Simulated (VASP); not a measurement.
# Ca2H6Os (Fm-3m) in VASP: single point with PBEsol

Aim: the single point of Ca2H6Os with PBEsol.

Program: VASP 6.6.1. These are calculated values, not measurements. Logs are shortened: lines on timing, memory, paths and dates and some standing lists are left out, and cuts for length are marked.

## Step 1: Starting point

Symmetry: Fm-3m, No. 225, cubic system. The conventional cell has a = 7.230 Å, b = 7.230 Å, c = 7.230 Å, α = 90.00°, β = 90.00°, γ = 90.00°. Around Ca (site symmetry -43m) lie 12 H at 2.56 Å. Around H (site symmetry 4mm) lie 1 Os at 1.71 Å. Os (site symmetry m-3m) is surrounded by 6 H at 1.71 Å.

The cell comes from a database or a generator and needn't be the stable form of this composition.

## Step 2: Single point, PBEsol

INCAR

```
  ALGO = Normal
  EDIFF = 1E-6
  ENCUT = 520
  GGA = PS
  ISIF = 2
  ISMEAR = 0
  LASPH = True
  LCHARG = False
  LREAL = False
  LUSENCCL = False
  LWAVE = False
  NBANDS = 27
  NELM = 80
  PREC = Accurate
  SIGMA = 0.01
```

KPOINTS

```
k-points
0
Gamma
  2 2 2
```

POSCAR

```
Ca2H6Os
1.0
    0.0000000000      3.6148213000      3.6148213000
    3.6148213000      0.0000000000      3.6148213000
    3.6148213000      3.6148213000      0.0000000000
Ca H Os
2 6 1
Direct
    0.2500000000      0.2500000000      0.2500000000
    0.7500000000      0.7500000000      0.7500000000
    0.7628197600      0.2371802400      0.2371802400
    0.2371802400      0.7628197600      0.7628197600
    0.2371802400      0.7628197600      0.2371802400
    0.7628197600      0.2371802400      0.7628197600
    0.2371802400      0.2371802400      0.7628197600
    0.7628197600      0.7628197600      0.2371802400
    0.0000000000      0.0000000000      0.0000000000
```

Potentials or basis: VASP PAW PBE potentials, release 64 (Ca_sv, H, Os).

The run is started by

```bash
$ cat potpaw_PBE.64/Ca_sv/POTCAR potpaw_PBE.64/H/POTCAR potpaw_PBE.64/Os/POTCAR > POTCAR
$ mpirun -np 1 vasp_std > vasp.out
```

OUTCAR:

```text
EDIFF = 1E-6
   ENCUT = 520
   GGA = PS
   ISIF = 2
   ISMEAR = 0
   LASPH = True
   LREAL = False
   NELM = 80
   PREC = Accurate

 ion  position               nearest neighbor table
   1  0.250  0.250  0.250-   9 3.13   9 3.13   9 3.13   9 3.13
   2  0.750  0.750  0.750-   9 3.13   9 3.13   9 3.13   9 3.13
   3  0.763  0.237  0.237-   9 1.71
   4  0.237  0.763  0.763-   9 1.71
   5  0.237  0.763  0.237-   9 1.71
   6  0.763  0.237  0.763-   9 1.71
   7  0.237  0.237  0.763-   9 1.71
   8  0.763  0.763  0.237-   9 1.71
   9  0.000  0.000  0.000-   3 1.71   4 1.71   5 1.71   6 1.71   7 1.71   8 1.71   1 3.13   2 3.13
                             2 3.13   2 3.13   2 3.13   1 3.13   1 3.13   1 3.13

  LATTYP: Found a face centered cubic cell.
 ALAT       =     7.2296426000

  Lattice vectors:

 A1 = (   0.0000000000,   3.6148213000,   3.6148213000)
 A2 = (   3.6148213000,   0.0000000000,   3.6148213000)
 A3 = (   3.6148213000,   3.6148213000,   0.0000000000)

Analysis of symmetry for initial positions (statically):
=====================================================================
 Subroutine PRICEL returns:
 Original cell was already a primitive cell.

 Routine SETGRP: Setting up the symmetry group for a
 face centered cubic supercell.

 Subroutine GETGRP returns: Found 48 space group operations
 (whereof 48 operations were pure point group operations)
 out of a pool of 48 trial point group operations.

The static configuration has the point symmetry O_h .

Analysis of symmetry for dynamics (positions and initial velocities):
=====================================================================
 Subroutine PRICEL returns:
 Original cell was already a primitive cell.

 Routine SETGRP: Setting up the symmetry group for a
 face centered cubic supercell.

 Subroutine GETGRP returns: Found 48 space group operations
 (whereof 48 operations were pure point group operations)
 out of a pool of 48 trial point group operations.

The dynamic configuration has the point symmetry O_h .

 Subroutine INISYM returns: Found 48 space group operations
 (whereof 48 operations are pure point group operations),
 and found     1 'primitive' translations

----------------------------------------------------------------------------------------

                                     Primitive cell

  volume of cell :      94.4693

  direct lattice vectors                    reciprocal lattice vectors
     0.000000000  3.614821300  3.614821300    -0.138319424  0.138319424  0.138319424
     3.614821300  0.000000000  3.614821300     0.138319424 -0.138319424  0.138319424
     3.614821300  3.614821300  0.000000000     0.138319424  0.138319424 -0.138319424

  length of vectors
     5.112129308  5.112129308  5.112129308     0.239576270  0.239576270  0.239576270

  position of ions in fractional coordinates (direct lattice)
     0.250000000  0.250000000  0.250000000
     0.750000000  0.750000000  0.750000000
     0.762819760  0.237180240  0.237180240
     0.237180240  0.762819760  0.762819760
     0.237180240  0.762819760  0.237180240
     0.762819760  0.237180240  0.762819760
     0.237180240  0.237180240  0.762819760
     0.762819760  0.762819760  0.237180240
     0.000000000  0.000000000  0.000000000

  ion indices of the primitive-cell ions
   primitive index   ion index
                 1           1
                 2           2
                 3           3
                 4           4
                 5           5
                 6           6
                 7           7
                 8           8
                 9           9

----------------------------------------------------------------------------------------

 KPOINTS: k-points

Automatic generation of k-mesh.
 Grid dimensions read from file:
 generate k-points for:    2    2    2

 Generating k-lattice:

  Cartesian coordinates                     Fractional coordinates (reciprocal lattice)
    -0.069159712  0.069159712  0.069159712     0.500000000  0.000000000  0.000000000
     0.069159712 -0.069159712  0.069159712     0.000000000  0.500000000  0.000000000
     0.069159712  0.069159712 -0.069159712     0.000000000  0.000000000  0.500000000

  Length of vectors
     0.119788135  0.119788135  0.119788135

  Shift w.r.t. Gamma in fractional coordinates (k-lattice)
     0.000000000  0.000000000  0.000000000

 Subroutine IBZKPT returns following result:
 ===========================================

 Found      3 irreducible k-points:

 Following reciprocal coordinates:
            Coordinates               Weight
  0.000000  0.000000  0.000000      1.000000
  0.500000  0.000000  0.000000      4.000000
  0.500000  0.500000  0.000000      3.000000
   k-points           NKPTS =      3   k-points in BZ     NKDIM =      3   number of bands    NBANDS=     27
   number of dos      NEDOS =    301   number of ions     NIONS =      9
   total plane-waves  NPLWV =  64000
   dimension x,y,z NGX =    40 NGY =   40 NGZ =   40
   dimension x,y,z NGXF=    80 NGYF=   80 NGZF=   80
   ions per type =               2   6   1
   NGX,Y,Z   is equivalent  to a cutoff of  13.01, 13.01, 13.01 a.u.
   NGXF,Y,Z  is equivalent  to a cutoff of  26.02, 26.02, 26.02 a.u.
 SYSTEM =  unknown system
   PREC   = accura    normal or accurate (medium, high low for compatibility)
   ISTART =      0    job   : 0-new  1-cont  2-samecut
   ICHARG =      2    charge: 1-file 2-atom 10-const
   ISPIN  =      1    spin polarized calculation?
   LNONCOLLINEAR =      F non collinear calculations
   LSORBIT =      F    spin-orbit coupling
   LASPH  =      T    aspherical Exc in radial PAW
   ENCUT  =  520.0 eV  38.22 Ry    6.18 a.u.   9.51  9.51  9.51*2*pi/ulx,y,z
   NELM   =     80;   NELMIN=  2; NELMDL= -5     # of ELM steps
   EDIFF  = 0.1E-05   stopping-criterion for ELM
   LREAL  =      F    real-space projection
   EDIFFG = 0.1E-04   stopping-criterion for IOM
   NSW    =      0    number of steps for IOM
   IBRION =     -1    ionic relax: 0-MD 1-quasi-New 2-CG
   NFREE  =      0    steps in history (QN), initial steepest desc. (CG)
   ISIF   =      2    stress and relaxation
   ISYM   =      2    0-nonsym 1-usesym 2-fastsym
   POTIM  = 0.5000    time-step for ionic-motion
   TEBEG  =    0.0;   TEEND  =   0.0 temperature during run
   PSTRESS=    0.0 pullay stress
   NELECT =      34.0000    total number of electrons
   NUPDOWN=      -1.0000    fix difference up-down
   EMIN   =  10.00;   EMAX   =-10.00  energy-range for DOS
   EFERMI =   0.00;   METHOD = LEGACY
   ISMEAR =     0;   SIGMA  =   0.01  broadening in eV -4-tet -1-fermi 0-gaus
   EFERMI_NEDOS =   21; number of points for ismear=-14 and -15
   IALGO  =     38    algorithm
   IMIX   =      4    mixing-type and parameters
     AMIX     =   0.40;   BMIX     =  1.00
     AMIX_MAG =   1.60;   BMIX_MAG =  1.00
  volume/ion in A,a.u.               =      10.50        70.83
  Fermi-wavevector in a.u.,A,eV,Ry     =   1.164495  2.200577 18.450162  1.356049
  Thomas-Fermi vector in A             =   2.301032
   LORBIT       =      0    0 simple, 1 ext, 2 COOP (PROOUT), +10 PAW based schemes
   GGA     = PS    functional components
   LHFCALC =     F    Hartree Fock is set to
   AEXX    =    0.0000 exact exchange contribution
   IVDW    =     0    specifies the selected vdW correction
   LEPSILON=     F    determine dielectric tensor
   LRPA    =     F    only Hartree local field effects (RPA)
 non-spin polarized calculation
 Gauss-broadening in eV      SIGMA  =   0.01
  energy-cutoff  :      520.00
  volume of cell :       94.47
 maximum number of plane-waves:      2637
 NGX is ok and might be reduce to    40
   NGX = 19   NGY = 19   NGZ = 19

 number of electron      34.0000001 magnetization

 Free energy of the ion-electron system (eV)
  ---------------------------------------------------
  ext. energy  EPLUGINS =         0.00000000
  ---------------------------------------------------
  free energy    TOTEN  =       -41.83984954 eV

  energy without entropy =      -41.83984954  energy(sigma->0) =      -41.83984954

 E-fermi :   1.6101     XC(G=0):  -9.8801

 val. band max:        1.5106632415   @ k =   0.5000   0.5000   0.0000
 cond. band min:       4.1340836685   @ k =   0.5000   0.5000   0.0000
 fundamental gap:      2.6234204270
 Fermi energy:         1.6100509247

 k-point     1 :       0.0000    0.0000    0.0000
  band No.  band energies     occupation
      1     -37.4149      2.00000
      2     -37.3716      2.00000
      3     -18.5896      2.00000
      4     -18.5896      2.00000
      5     -18.5896      2.00000
      6     -18.4450      2.00000
      7     -18.4450      2.00000
      8     -18.4450      2.00000
      9      -5.5241      2.00000
     10      -2.4365      2.00000
     11      -2.4365      2.00000
     12      -0.5379      2.00000
     13      -0.5379      2.00000
     14      -0.5379      2.00000
     15       1.3448      2.00000
     16       1.3448      2.00000
     17       1.3448      2.00000
     18       5.9185      0.00000
     19       5.9186      0.00000
     20       6.3426      0.00000
     21       8.1577      0.00000
     22       8.1577      0.00000
     23       8.1577      0.00000
     24       9.0899      0.00000
     25       9.0900      0.00000
     26       9.5506      0.00000
     27       9.5512      0.00000

 k-point     2 :       0.5000    0.0000    0.0000
  band No.  band energies     occupation
      1     -37.3929      2.00000
      2     -37.3925      2.00000
      3     -18.5410      2.00000
      4     -18.5305      2.00000
      5     -18.5224      2.00000
      6     -18.5224      2.00000
      7     -18.5187      2.00000
      8     -18.5187      2.00000
      9      -4.2512      2.00000
     10      -2.5506      2.00000
     11      -2.5506      2.00000
     12      -2.3352      2.00000
     13       0.2130      2.00000
     14       0.2130      2.00000
     15       1.1415      2.00000
     16       1.3784      2.00000
     17       1.3785      2.00000
     18       5.6142      0.00000
     19       5.8587      0.00000
     20       5.8588      0.00000
     21       6.3208      0.00000
     22       6.3208      0.00000
     23       7.1886      0.00000
     24       7.4024      0.00000
     25       7.4024      0.00000
     26       8.7519      0.00000
     27       8.7519      0.00000

 k-point     3 :       0.5000    0.5000    0.0000
  band No.  band energies     occupation
      1     -37.3994      2.00000
      2     -37.3855      2.00000
      3     -18.6606      2.00000
      4     -18.6148      2.00000
      5     -18.6148      2.00000
      6     -18.4302      2.00000
      7     -18.4302      2.00000
      8     -18.4110      2.00000
      9      -3.8517      2.00000
     10      -3.1813      2.00000
     11      -2.0674      2.00000
     12      -1.6423      2.00000
     13      -0.2423      2.00000
     14      -0.2423      2.00000
     15       0.7124      2.00000
     16       1.5107      2.00000
     17       1.5107      2.00000
     18       4.1341      0.00000
     19       5.1171      0.00000
     20       6.2663      0.00000
     21       6.3078      0.00000
     22       6.3078      0.00000
     23       7.7961      0.00000
     24       7.7961      0.00000
     25       8.2193      0.00000
     26       8.9824      0.00000
     27       8.9901      0.00000

------------------------ aborting loop because EDIFF is reached ----------------------------------------

  FORCE on cell =-STRESS in cart. coord.  units (eV):
  Direction    XX          YY          ZZ          XY          YZ          ZX
  --------------------------------------------------------------------------------------
  -------------------------------------------------------------------------------------
  Total       -0.5801157     -0.5801157     -0.5801157      0.0000000      0.0000000     -0.0000000
  in kB       -9.8386310     -9.8386310     -9.8386310      0.0000000      0.0000000     -0.0000000
  external PRESSURE =      -9.8386310 kB  Pullay stress =       0.0000000 kB

 VOLUME and BASIS-vectors are now :
 -----------------------------------------------------------------------------
  energy-cutoff  :      520.00
  volume of cell :       94.47
      direct lattice vectors                 reciprocal lattice vectors
     0.000000000  3.614821300  3.614821300    -0.138319424  0.138319424  0.138319424
     3.614821300  0.000000000  3.614821300     0.138319424 -0.138319424  0.138319424
     3.614821300  3.614821300  0.000000000     0.138319424  0.138319424 -0.138319424

 POSITION                                       TOTAL-FORCE (eV/Angst)
 -----------------------------------------------------------------------------------
      1.80741      1.80741      1.80741        -0.000000     -0.000000      0.000000
      5.42223      5.42223      5.42223        -0.000000     -0.000000      0.000000
      1.71473      3.61482      3.61482         0.081203     -0.000000      0.000000
      5.51491      3.61482      3.61482        -0.081203     -0.000000      0.000000
      3.61482      1.71473      3.61482        -0.000000      0.081203      0.000000
      3.61482      5.51491      3.61482        -0.000000     -0.081203      0.000000
      3.61482      3.61482      1.71473        -0.000000     -0.000000      0.081203
      3.61482      3.61482      5.51491        -0.000000     -0.000000     -0.081203
      0.00000      0.00000      0.00000        -0.000000     -0.000000      0.000000
 -----------------------------------------------------------------------------------
    total drift:                                0.000000     -0.000000      0.000000

  FREE ENERGIE OF THE ION-ELECTRON SYSTEM (eV)
  ---------------------------------------------------
  free  energy   TOTEN  =       -41.8398495372 eV

  energy  without entropy=      -41.8398495372  energy(sigma->0) =      -41.83984954
```

Wall time 17 s (1 × NVIDIA H100 80GB with 1 thread of AMD EPYC 7R13 (Zen 3), shared host); peak memory 1.2 GiB.

Results:

| Quantity | Value |
| --- | --- |
| Free energy | -41.8398 eV |
| Pressure | -1.0 GPa |
| Largest force | 0.081 eV/Å |
| Band gap on the k mesh | 2.62 eV, direct |

Forces in eV/Å, atoms in the order of the input:
```
Ca   0.000  0.000  0.000
Ca   0.000  0.000  0.000
H    0.081  0.000  0.000
H   -0.081  0.000  0.000
H    0.000  0.081  0.000
H    0.000 -0.081  0.000
H    0.000  0.000  0.081
H    0.000  0.000 -0.081
Os   0.000  0.000  0.000
```

Levels at points of the mesh, in eV from the valence-band top:
```
           k point  band 14  band 15  band 16  band 17  band 18  band 19  band 20  band 21
(0.00, 0.00, 0.00)    -2.05    -0.17    -0.17    -0.17     4.41     4.41     4.83     6.65
(0.50, 0.00, 0.00)    -1.30    -0.37    -0.13    -0.13     4.10     4.35     4.35     4.81
(0.50, 0.50, 0.00)    -1.75    -0.80     0.00     0.00     2.62     3.61     4.76     4.80
```

Caveat: the k mesh is coarse (spacing up to 0.75 Å⁻¹), so the values aren't converged; the PAW data sets were made with another functional, which shifts forces and pressure a little; spin-orbit coupling is left out, which moves the levels of the heavy elements. A k mesh can miss the band edges.
